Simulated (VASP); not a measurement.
# MgCd3 (Fm-3m) in VASP: single point with PBEsol+D4

Aim: the single point of MgCd3 with PBEsol+D4.

Program: VASP 6.6.1. These are calculated values, not measurements. Logs are shortened: lines on timing, memory, paths and dates and some standing lists are left out, and cuts for length are marked.

**1. The cell of the first run**

Symmetry: Fm-3m, No. 225, cubic system. Conventional cell: a = 7.081 Å, b = 7.081 Å, c = 7.081 Å, α = 90.00°, β = 90.00°, γ = 90.00°. Within 4.0 Å of Mg (site symmetry m-3m) lie 14 Cd at 3.07 to 3.54 Å. Within 4.0 Å of Cd (site symmetry m-3m) lie 8 Cd at 3.07 Å and 6 Mg at 3.54 Å. Within 4.0 Å of Cd (site symmetry -43m) lie 4 Mg at 3.07 Å and 10 Cd at 3.07 to 3.54 Å.

**2. Single point, PBEsol+D4**

INCAR

```
  PREC = Accurate
  ENCUT = 520
  EDIFF = 1E-6
  ISMEAR = -1
  SIGMA = 0.15
  LREAL = False
  LASPH = True
  NELM = 60
  ALGO = Normal
  ISIF = 2
  LWAVE = False
  LCHARG = False
  GGA = PS
  IVDW = 13
  NBANDS = 27
```

KPOINTS

```
Automatic mesh
0
Gamma
  6 6 6
```

POSCAR

```
MgCd3
1.0
    0.0000000000      3.5403250000      3.5403250000
    3.5403250000      0.0000000000      3.5403250000
    3.5403250000      3.5403250000      0.0000000000
Mg Cd
1 3
Direct
    0.5000000000      0.5000000000      0.5000000000
    0.0000000000      0.0000000000      0.0000000000
    0.2500000000      0.2500000000      0.2500000000
    0.7500000000      0.7500000000      0.7500000000
```

Potentials or basis: VASP PAW PBE potentials, release 64 (Mg, Cd).

On the command line:

```sh
$ cat potpaw_PBE.64/Mg/POTCAR potpaw_PBE.64/Cd/POTCAR > POTCAR
$ mpirun -np 1 vasp_std > vasp.out
```

OUTCAR:

```text
PREC = Accurate
   ENCUT = 520
   EDIFF = 1E-6
   ISMEAR = -1
   LREAL = False
   LASPH = True
   NELM = 60
   ISIF = 2
   GGA = PS
   IVDW = 13

 ion  position               nearest neighbor table
   1  0.500  0.500  0.500-   3 3.07   3 3.07   3 3.07   3 3.07   4 3.07   4 3.07   4 3.07   4 3.07
                             2 3.54   2 3.54   2 3.54   2 3.54   2 3.54   2 3.54
   2  0.000  0.000  0.000-   4 3.07   4 3.07   4 3.07   3 3.07   4 3.07   3 3.07   3 3.07   3 3.07
                             1 3.54   1 3.54   1 3.54   1 3.54   1 3.54   1 3.54
   3  0.250  0.250  0.250-   2 3.07   2 3.07   2 3.07   1 3.07   2 3.07   1 3.07   1 3.07   1 3.07
                             4 3.54   4 3.54   4 3.54   4 3.54   4 3.54   4 3.54
   4  0.750  0.750  0.750-   1 3.07   1 3.07   1 3.07   1 3.07   2 3.07   2 3.07   2 3.07   2 3.07
                             3 3.54   3 3.54   3 3.54   3 3.54   3 3.54   3 3.54

  LATTYP: Found a face centered cubic cell.
 ALAT       =     7.0806500000

  Lattice vectors:

 A1 = (   0.0000000000,   3.5403250000,   3.5403250000)
 A2 = (   3.5403250000,   0.0000000000,   3.5403250000)
 A3 = (   3.5403250000,   3.5403250000,   0.0000000000)

Analysis of symmetry for initial positions (statically):
=====================================================================
 Subroutine PRICEL returns:
 Original cell was already a primitive cell.

 Routine SETGRP: Setting up the symmetry group for a
 face centered cubic supercell.

 Subroutine GETGRP returns: Found 48 space group operations
 (whereof 48 operations were pure point group operations)
 out of a pool of 48 trial point group operations.

The static configuration has the point symmetry O_h .

Analysis of symmetry for dynamics (positions and initial velocities):
=====================================================================
 Subroutine PRICEL returns:
 Original cell was already a primitive cell.

 Routine SETGRP: Setting up the symmetry group for a
 face centered cubic supercell.

 Subroutine GETGRP returns: Found 48 space group operations
 (whereof 48 operations were pure point group operations)
 out of a pool of 48 trial point group operations.

The dynamic configuration has the point symmetry O_h .

 Subroutine INISYM returns: Found 48 space group operations
 (whereof 48 operations are pure point group operations),
 and found     1 'primitive' translations

----------------------------------------------------------------------------------------

                                     Primitive cell
[... 86 lines left out ...]
   EDIFF  = 0.1E-05   stopping-criterion for ELM
   LREAL  =      F    real-space projection
   EDIFFG = 0.1E-04   stopping-criterion for IOM
   NSW    =      0    number of steps for IOM
   IBRION =     -1    ionic relax: 0-MD 1-quasi-New 2-CG
   NFREE  =      0    steps in history (QN), initial steepest desc. (CG)
   ISIF   =      2    stress and relaxation
   ISYM   =      2    0-nonsym 1-usesym 2-fastsym
   POTIM  = 0.5000    time-step for ionic-motion
   TEBEG  =    0.0;   TEEND  =   0.0 temperature during run
   PSTRESS=    0.0 pullay stress
   NELECT =      38.0000    total number of electrons
   NUPDOWN=      -1.0000    fix difference up-down
   EMIN   =  10.00;   EMAX   =-10.00  energy-range for DOS
   EFERMI =   0.00;   METHOD = LEGACY
   ISMEAR =    -1;   SIGMA  =   0.15  broadening in eV -4-tet -1-fermi 0-gaus
   EFERMI_NEDOS =   21; number of points for ismear=-14 and -15
   IALGO  =     38    algorithm
   IMIX   =      4    mixing-type and parameters
     AMIX     =   0.40;   BMIX     =  1.00
     AMIX_MAG =   1.60;   BMIX_MAG =  1.00
  volume/ion in A,a.u.               =      22.19       149.73
  Fermi-wavevector in a.u.,A,eV,Ry     =   1.233908  2.331749 20.715275  1.522530
  Thomas-Fermi vector in A             =   2.368620
   LORBIT       =      0    0 simple, 1 ext, 2 COOP (PROOUT), +10 PAW based schemes
   GGA     = PS    functional components
   LHFCALC =     F    Hartree Fock is set to
   AEXX    =    0.0000 exact exchange contribution
   IVDW    =    13    specifies the selected vdW correction
   LEPSILON=     F    determine dielectric tensor
   LRPA    =     F    only Hartree local field effects (RPA)
 non-spin polarized calculation
  energy-cutoff  :      520.00
  volume of cell :       88.75
 maximum number of plane-waves:      2421
 NGX is ok and might be reduce to    40
   NGX = 19   NGY = 19   NGZ = 19

 number of electron      38.0000002 magnetization

 Free energy of the ion-electron system (eV)
  ---------------------------------------------------
  ext. energy  EPLUGINS =         0.00000000
  ---------------------------------------------------
  free energy    TOTEN  =        -5.43922448 eV

  energy without entropy =       -5.32417802  energy(sigma->0) =       -5.38170125

 E-fermi :   2.6548     XC(G=0): -10.4666

 val. band max:        2.6384243988   @ k =   0.3333   0.1667   0.0000
 cond. band min:       2.7090719135   @ k =   0.3333   0.3333   0.0000
 fundamental gap:      0.0706475147
 Fermi energy:         2.6548160706

 k-point     1 :       0.0000    0.0000    0.0000
  band No.  band energies     occupation
      1      -6.6862      2.00000
      2      -6.6862      2.00000
      3      -6.4350      2.00000
      4      -6.4350      2.00000
      5      -6.4350      2.00000
      6      -6.4110      2.00000
[... 469 lines left out ...]
     26      11.3103      0.00000
     27      11.3478      0.00000

------------------------ aborting loop because EDIFF is reached ----------------------------------------

  DFT-D4 for vdW energy calculation

  Edisp (eV):   -0.75457

  FORCE on cell =-STRESS in cart. coord.  units (eV):
  Direction    XX          YY          ZZ          XY          YZ          ZX
  --------------------------------------------------------------------------------------
  -------------------------------------------------------------------------------------
  Total      -2.18526    -2.18526    -2.18526    -0.00000     0.00000     0.00000
  in kB     -39.45075   -39.45075   -39.45075    -0.00000     0.00000     0.00000
  external pressure =      -39.45 kB  Pullay stress =        0.00 kB

 VOLUME and BASIS-vectors are now :
 -----------------------------------------------------------------------------
  energy-cutoff  :      520.00
  volume of cell :       88.75
      direct lattice vectors                 reciprocal lattice vectors
     0.000000000  3.540325000  3.540325000    -0.141229972  0.141229972  0.141229972
     3.540325000  0.000000000  3.540325000     0.141229972 -0.141229972  0.141229972
     3.540325000  3.540325000  0.000000000     0.141229972  0.141229972 -0.141229972

 POSITION                                       TOTAL-FORCE (eV/Angst)
 -----------------------------------------------------------------------------------
      3.54033      3.54033      3.54033        -0.000000     -0.000000     -0.000000
      0.00000      0.00000      0.00000        -0.000000     -0.000000     -0.000000
      1.77016      1.77016      1.77016         0.000000      0.000000      0.000000
      5.31049      5.31049      5.31049        -0.000000     -0.000000     -0.000000
 -----------------------------------------------------------------------------------
    total drift:                               -0.000000     -0.000000      0.000000

  FREE ENERGIE OF THE ION-ELECTRON SYSTEM (eV)
  ---------------------------------------------------
  free  energy   TOTEN  =        -6.1937957683 eV

  energy  without entropy=       -6.0787493068  energy(sigma->0) =       -6.13627254
```

stdout:

```text
POSCAR found type information on POSCAR MgCd
 POSCAR found :  2 types and       4 ions
 scaLAPACK will be used
 -----------------------------------------------------------------------------
|                                                                             |
|                                                                             |
|     You enforced a specific xc type in the INCAR file but a different       |
|     I HOPE YOU KNOW WHAT YOU ARE DOING!                                     |
|                                                                             |
 -----------------------------------------------------------------------------

 LDA part: xc-table for (Slater+PW92), standard interpolation
 POSCAR, INCAR and KPOINTS ok, starting setup
 FFT: planning ... GRIDC
 FFT: planning ... GRID_SOFT
 FFT: planning ... GRID
 WAVECAR not read
 entering main loop
```

It took 48 s on 1 thread of Intel Xeon Platinum 8488C (Sapphire Rapids), shared host; peak memory 0.24 GiB.

What came out:

```
Free energy                : -6.1938 eV
Pressure                   : -3.9 GPa
Band gap on the k mesh     : zero (band 19 reaches 4.19 eV, above the bottom of band 20 at 1.18 eV)
Dispersion energy per atom : -0.189 eV
```

Caveat: the PAW data sets were made with another functional, which shifts forces and pressure a little; pairwise dispersion overbinds metals, which lowers pressure and volume.
